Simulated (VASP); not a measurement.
# Cu3Pt (Pm-3m) in VASP: a series of runs

Cu3Pt is run at these levels: r2SCAN; tasks: single point.

Everything below comes from runs of VASP 6.6.1. Logs are shortened: lines on timing, memory, paths and dates and some standing lists are left out, and cuts for length are marked.

## 1. The cell of the first run

Symmetry: Pm-3m, No. 221, cubic system. Conventional cell: a = 3.720 Å, b = 3.720 Å, c = 3.720 Å, α = 90.00°, β = 90.00°, γ = 90.00°. Within 3.5 Å of Cu (site symmetry 4/mmm) lie 8 Cu at 2.63 Å and 4 Pt at 2.63 Å. Pt (site symmetry m-3m) has 12 Cu at 2.63 Å within 3.5 Å.

## 2. Single point, r2SCAN (12.87 Å³/atom)

Contents of POSCAR:

```
Cu3Pt
1.0
    3.7201130250      0.0000000000      0.0000000000
    0.0000000000      3.7201130250      0.0000000000
    0.0000000000      0.0000000000      3.7201130250
Cu Pt
3 1
Direct
    0.0000000000      0.5000000000      0.5000000000
    0.5000000000      0.0000000000      0.5000000000
    0.5000000000      0.5000000000      0.0000000000
    0.0000000000      0.0000000000      0.0000000000
```

Contents of INCAR.step1:

```
SYSTEM = Cu3Pt
ALGO = Normal
EDIFF = 1E-4
ENCUT = 520
GGA = PE
ISMEAR = 0
LASPH = .TRUE.
LCHARG = .FALSE.
LREAL = .FALSE.
LWAVE = .TRUE.
NBANDS = 30
NELM = 100
PREC = Accurate
SIGMA = 0.1
```

Contents of INCAR.step2:

```
SYSTEM = Cu3Pt
ALGO = Normal
EDIFF = 1E-6
ENCUT = 520
ISIF = 2
ISMEAR = 0
ISTART = 1
LASPH = .TRUE.
LCHARG = .FALSE.
LMIXTAU = .TRUE.
LREAL = .FALSE.
LWAVE = .FALSE.
METAGGA = R2SCAN
NBANDS = 30
NELM = 100
PREC = Accurate
SIGMA = 0.1
```

Contents of KPOINTS:

```
k-points
0
G
  12 12 12
  0 0 0
```

Potentials or basis: VASP PAW PBE potentials, release 64 (Cu, Pt).

The run is started by

```bash
cat potpaw_PBE.64/Cu/POTCAR potpaw_PBE.64/Pt/POTCAR > POTCAR
cp INCAR.step1 INCAR
mpirun -np 1 vasp_std > vasp.out
cp INCAR.step2 INCAR
mpirun -np 1 vasp_std > vasp.out
```

OUTCAR:

```text
SYSTEM = Cu3Pt
   EDIFF = 1E-6
   ENCUT = 520
   ISIF = 2
   ISMEAR = 0
   ISTART = 1
   LASPH = .TRUE.
   LREAL = .FALSE.
   METAGGA = R2SCAN
   NELM = 100
   PREC = Accurate

 ion  position               nearest neighbor table
   1  0.000  0.500  0.500-   2 2.63   3 2.63   4 2.63   3 2.63   4 2.63   2 2.63   4 2.63   4 2.63
                             2 2.63   3 2.63   3 2.63   2 2.63
   2  0.500  0.000  0.500-   1 2.63   3 2.63   4 2.63   3 2.63   4 2.63   1 2.63   3 2.63   3 2.63
                             1 2.63   4 2.63   4 2.63   1 2.63
   3  0.500  0.500  0.000-   1 2.63   2 2.63   4 2.63   1 2.63   2 2.63   2 2.63   4 2.63   2 2.63
                             1 2.63   4 2.63   1 2.63   4 2.63
   4  0.000  0.000  0.000-   1 2.63   2 2.63   3 2.63   1 2.63   2 2.63   1 2.63   3 2.63   1 2.63
                             2 2.63   3 2.63   2 2.63   3 2.63

  LATTYP: Found a simple cubic cell.
 ALAT       =     3.7201130250

  Lattice vectors:

 A1 = (   3.7201130250,   0.0000000000,   0.0000000000)
 A2 = (   0.0000000000,   3.7201130250,   0.0000000000)
 A3 = (   0.0000000000,   0.0000000000,   3.7201130250)

Analysis of symmetry for initial positions (statically):
=====================================================================
 Subroutine PRICEL returns:
 Original cell was already a primitive cell.

 Routine SETGRP: Setting up the symmetry group for a
 simple cubic supercell.

 Subroutine GETGRP returns: Found 48 space group operations
 (whereof 48 operations were pure point group operations)
 out of a pool of 48 trial point group operations.

The static configuration has the point symmetry O_h .

Analysis of symmetry for dynamics (positions and initial velocities):
=====================================================================
 Subroutine PRICEL returns:
 Original cell was already a primitive cell.

 Routine SETGRP: Setting up the symmetry group for a
 simple cubic supercell.

 Subroutine GETGRP returns: Found 48 space group operations
 (whereof 48 operations were pure point group operations)
 out of a pool of 48 trial point group operations.

The dynamic configuration has the point symmetry O_h .

 Subroutine INISYM returns: Found 48 space group operations
 (whereof 48 operations are pure point group operations),
 and found     1 'primitive' translations

----------------------------------------------------------------------------------------

                                     Primitive cell

  volume of cell :      51.4835

  direct lattice vectors                    reciprocal lattice vectors
     3.720113025  0.000000000  0.000000000     0.268809037  0.000000000  0.000000000
     0.000000000  3.720113025  0.000000000     0.000000000  0.268809037  0.000000000
     0.000000000  0.000000000  3.720113025     0.000000000  0.000000000  0.268809037

  length of vectors
     3.720113025  3.720113025  3.720113025     0.268809037  0.268809037  0.268809037

  position of ions in fractional coordinates (direct lattice)
     0.000000000  0.500000000  0.500000000
     0.500000000  0.000000000  0.500000000
     0.500000000  0.500000000  0.000000000
     0.000000000  0.000000000  0.000000000

  ion indices of the primitive-cell ions
   primitive index   ion index
                 1           1
                 2           2
                 3           3
                 4           4

----------------------------------------------------------------------------------------

 KPOINTS: k-points

Automatic generation of k-mesh.
 Grid dimensions read from file:
 generate k-points for:   12   12   12

 Generating k-lattice:

  Cartesian coordinates                     Fractional coordinates (reciprocal lattice)
     0.022400753  0.000000000  0.000000000     0.083333333  0.000000000  0.000000000
     0.000000000  0.022400753  0.000000000     0.000000000  0.083333333  0.000000000
     0.000000000  0.000000000  0.022400753     0.000000000  0.000000000  0.083333333

  Length of vectors
     0.022400753  0.022400753  0.022400753

  Shift w.r.t. Gamma in fractional coordinates (k-lattice)
     0.000000000  0.000000000  0.000000000

 Subroutine IBZKPT returns following result:
 ===========================================

 Found     84 irreducible k-points:

 Following reciprocal coordinates:
            Coordinates               Weight
  0.000000  0.000000  0.000000      1.000000
  0.083333  0.000000  0.000000      6.000000
  0.166667  0.000000  0.000000      6.000000
  0.250000  0.000000  0.000000      6.000000
  0.333333  0.000000  0.000000      6.000000
  0.416667  0.000000  0.000000      6.000000
[... 16 lines left out ...]
  0.333333  0.333333  0.000000     12.000000
  0.416667  0.333333  0.000000     24.000000
 [... further k-points ...]
   k-points           NKPTS =     84   k-points in BZ     NKDIM =     84   number of bands    NBANDS=     30
   number of dos      NEDOS =    301   number of ions     NIONS =      4
   total plane-waves  NPLWV =  21952
   dimension x,y,z NGX =    28 NGY =   28 NGZ =   28
   dimension x,y,z NGXF=    56 NGYF=   56 NGZF=   56
   ions per type =               3   1
   NGX,Y,Z   is equivalent  to a cutoff of  12.51, 12.51, 12.51 a.u.
   NGXF,Y,Z  is equivalent  to a cutoff of  25.03, 25.03, 25.03 a.u.
 SYSTEM =  Cu3Pt
   PREC   = accura    normal or accurate (medium, high low for compatibility)
   ISTART =      1    job   : 0-new  1-cont  2-samecut
   ICHARG =      0    charge: 1-file 2-atom 10-const
   ISPIN  =      1    spin polarized calculation?
   LNONCOLLINEAR =      F non collinear calculations
   LSORBIT =      F    spin-orbit coupling
   LASPH  =      T    aspherical Exc in radial PAW
   ENCUT  =  520.0 eV  38.22 Ry    6.18 a.u.   6.92  6.92  6.92*2*pi/ulx,y,z
   NELM   =    100;   NELMIN=  2; NELMDL=  0     # of ELM steps
   EDIFF  = 0.1E-05   stopping-criterion for ELM
   LREAL  =      F    real-space projection
   EDIFFG = 0.1E-04   stopping-criterion for IOM
   NSW    =      0    number of steps for IOM
   IBRION =     -1    ionic relax: 0-MD 1-quasi-New 2-CG
   NFREE  =      0    steps in history (QN), initial steepest desc. (CG)
   ISIF   =      2    stress and relaxation
   ISYM   =      2    0-nonsym 1-usesym 2-fastsym
   POTIM  = 0.5000    time-step for ionic-motion
   TEBEG  =    0.0;   TEEND  =   0.0 temperature during run
   PSTRESS=    0.0 pullay stress
   NELECT =      43.0000    total number of electrons
   NUPDOWN=      -1.0000    fix difference up-down
   EMIN   =  10.00;   EMAX   =-10.00  energy-range for DOS
   EFERMI =   0.00;   METHOD = LEGACY
   ISMEAR =     0;   SIGMA  =   0.10  broadening in eV -4-tet -1-fermi 0-gaus
   EFERMI_NEDOS =   21; number of points for ismear=-14 and -15
   IALGO  =     38    algorithm
   IMIX   =      4    mixing-type and parameters
     AMIX     =   0.40;   BMIX     =  1.00
     AMIX_MAG =   1.60;   BMIX_MAG =  1.00
  volume/ion in A,a.u.               =      12.87        86.86
  Fermi-wavevector in a.u.,A,eV,Ry     =   1.541729  2.913446 32.340094  2.376930
  Thomas-Fermi vector in A             =   2.647634
   LORBIT       =      0    0 simple, 1 ext, 2 COOP (PROOUT), +10 PAW based schemes
   METAGGA = R2SCAN    functional components
   LHFCALC =     F    Hartree Fock is set to
   AEXX    =    0.0000 exact exchange contribution
   IVDW    =     0    specifies the selected vdW correction
   LEPSILON=     F    determine dielectric tensor
   LRPA    =     F    only Hartree local field effects (RPA)
 non-spin polarized calculation
 Gauss-broadening in eV      SIGMA  =   0.10
  energy-cutoff  :      520.00
  volume of cell :       51.48
 maximum number of plane-waves:      1409
 NGX is ok and might be reduce to    28
   NGX = 13   NGY = 13   NGZ = 13

 number of electron      43.0000092 magnetization

 Free energy of the ion-electron system (eV)
  ---------------------------------------------------
  ext. energy  EPLUGINS =         0.00000000
  ---------------------------------------------------
  free energy    TOTEN  =       -84.61453576 eV

  energy without entropy =      -84.60756769  energy(sigma->0) =      -84.61105172

 E-fermi :   7.8361     XC(G=0): -13.8277

 val. band max:        7.8322178551   @ k =   0.4167   0.3333   0.0833
 cond. band min:       7.9322017363   @ k =   0.4167   0.4167   0.0000
 fundamental gap:      0.0999838812
 Fermi energy:         7.8361430713

 k-point     1 :       0.0000    0.0000    0.0000
  band No.  band energies     occupation
      1      -1.5044      2.00000
      2       2.3556      2.00000
      3       2.3556      2.00000
      4       3.2170      2.00000
      5       3.2170      2.00000
      6       3.2170      2.00000
[... 22 lines left out ...]
     29      20.1816      0.00000
     30      20.1816      0.00000

 k-point     2 :       0.0833    0.0000    0.0000
  band No.  band energies     occupation
      1      -1.4147      2.00000
      2       2.3970      2.00000
      3       2.3977      2.00000
      4       3.2425      2.00000
      5       3.2473      2.00000
      6       3.2473      2.00000
[... 22 lines left out ...]
     29      20.1538      0.00000
     30      20.1538      0.00000

 k-point     3 :       0.1667    0.0000    0.0000
  band No.  band energies     occupation
      1      -1.1492      2.00000
      2       2.5027      2.00000
      3       2.5150      2.00000
      4       3.3168      2.00000
      5       3.3379      2.00000
      6       3.3379      2.00000
[... 22 lines left out ...]
     29      19.8074      0.00000
     30      19.9172      0.00000

 k-point     4 :       0.2500    0.0000    0.0000
  band No.  band energies     occupation
      1      -0.7198      2.00000
      2       2.5920      2.00000
      3       2.6908      2.00000
      4       3.4322      2.00000
      5       3.4876      2.00000
      6       3.4876      2.00000
[... 22 lines left out ...]
     29      19.4898      0.00000
     30      19.7314      0.00000

 k-point     5 :       0.3333    0.0000    0.0000
  band No.  band energies     occupation
      1      -0.1526      2.00000
      2       2.5149      2.00000
      3       2.8884      2.00000
      4       3.5728      2.00000
      5       3.6907      2.00000
      6       3.6907      2.00000
[... 22 lines left out ...]
     29      18.6259      0.00000
     30      19.5940      0.00000
[... 526 lines left out ...]
     29      21.1641      0.00000
     30      21.5198      0.00000

 k-point    22 :       0.5000    0.2500    0.0000
  band No.  band energies     occupation
      1       1.6394      2.00000
      2       2.1313      2.00000
      3       3.5361      2.00000
      4       3.8027      2.00000
      5       3.9034      2.00000
      6       4.0702      2.00000
[... 22 lines left out ...]
     29      21.4979      0.00000
     30      21.9934      0.00000

 k-point    23 :       0.3333    0.3333    0.0000
  band No.  band energies     occupation
      1       1.0595      2.00000
      2       2.8993      2.00000
      3       3.4598      2.00000
      4       3.7991      2.00000
      5       3.8021      2.00000
      6       4.0160      2.00000
[... 22 lines left out ...]
     29      20.0721      0.00000
     30      20.6522      0.00000

 k-point    24 :       0.4167    0.3333    0.0000
  band No.  band energies     occupation
      1       1.6289      2.00000
      2       2.6777      2.00000
      3       3.6137      2.00000
      4       3.8316      2.00000
      5       3.9131      2.00000
      6       4.0815      2.00000
[... 22 lines left out ...]
     29      20.5417      0.00000
     30      20.8945      0.00000

 [... further k-points ...]

------------------------ aborting loop because EDIFF is reached ----------------------------------------

  FORCE on cell =-STRESS in cart. coord.  units (eV):
  Direction    XX          YY          ZZ          XY          YZ          ZX
  --------------------------------------------------------------------------------------
  -------------------------------------------------------------------------------------
  Total       -1.4447578     -1.4447578     -1.4447578      0.0000000     -0.0000000     -0.0000000
  in kB      -44.9611307    -44.9611307    -44.9611307      0.0000000     -0.0000000     -0.0000000
  external PRESSURE =     -44.9611307 kB  Pullay stress =       0.0000000 kB

 VOLUME and BASIS-vectors are now :
 -----------------------------------------------------------------------------
  energy-cutoff  :      520.00
  volume of cell :       51.48
      direct lattice vectors                 reciprocal lattice vectors
     3.720113025  0.000000000  0.000000000     0.268809037  0.000000000  0.000000000
     0.000000000  3.720113025  0.000000000     0.000000000  0.268809037  0.000000000
     0.000000000  0.000000000  3.720113025     0.000000000  0.000000000  0.268809037

 POSITION                                       TOTAL-FORCE (eV/Angst)
 -----------------------------------------------------------------------------------
      0.00000      1.86006      1.86006         0.000000      0.000000      0.000000
      1.86006      0.00000      1.86006         0.000000      0.000000      0.000000
      1.86006      1.86006      0.00000         0.000000      0.000000      0.000000
      0.00000      0.00000      0.00000         0.000000      0.000000      0.000000
 -----------------------------------------------------------------------------------
    total drift:                                0.000000      0.000000      0.000000

  FREE ENERGIE OF THE ION-ELECTRON SYSTEM (eV)
  ---------------------------------------------------
  free  energy   TOTEN  =       -84.6145357590 eV

  energy  without entropy=      -84.6075676886  energy(sigma->0) =      -84.61105172
```

It took 3.3 min on 1 thread of AMD EPYC 9R45 (Zen 5), shared host; peak memory 0.22 GiB.

What came out:

* Free energy: -84.6145 eV
* Pressure: -4.5 GPa
* Band gap on the k mesh: zero (an odd number of electrons rules out a gap without spin polarisation)

Levels at points of the mesh, in eV from the Fermi level:
```
           k point  band 18  band 19  band 20  band 21  band 22  band 23  band 24  band 25  band 26  band 27
(0.00, 0.00, 0.00)    -0.71    -0.11    -0.11    -0.11     2.09     2.09     2.09     7.40     9.33     9.33
(0.50, 0.00, 0.00)    -1.66    -1.50    -1.24    -1.13    -0.15     6.97     6.97     7.95     7.95     8.24
(0.50, 0.50, 0.00)    -1.83    -1.53    -1.53    -0.03    -0.03     0.85     1.89     9.50    10.78    10.78
(0.50, 0.50, 0.50)    -0.80    -0.66    -0.52    -0.52    -0.24    -0.24    -0.24     3.86     5.76     5.76
```

Caveat: the cell stands under tension; the PAW data sets were made with another functional, which shifts forces and pressure a little; spin-orbit coupling is left out, which moves the levels of the heavy elements.

[end of part 1 of 2]

The gap in the log of VASP goes by the Fermi energy; the results here count the filled bands.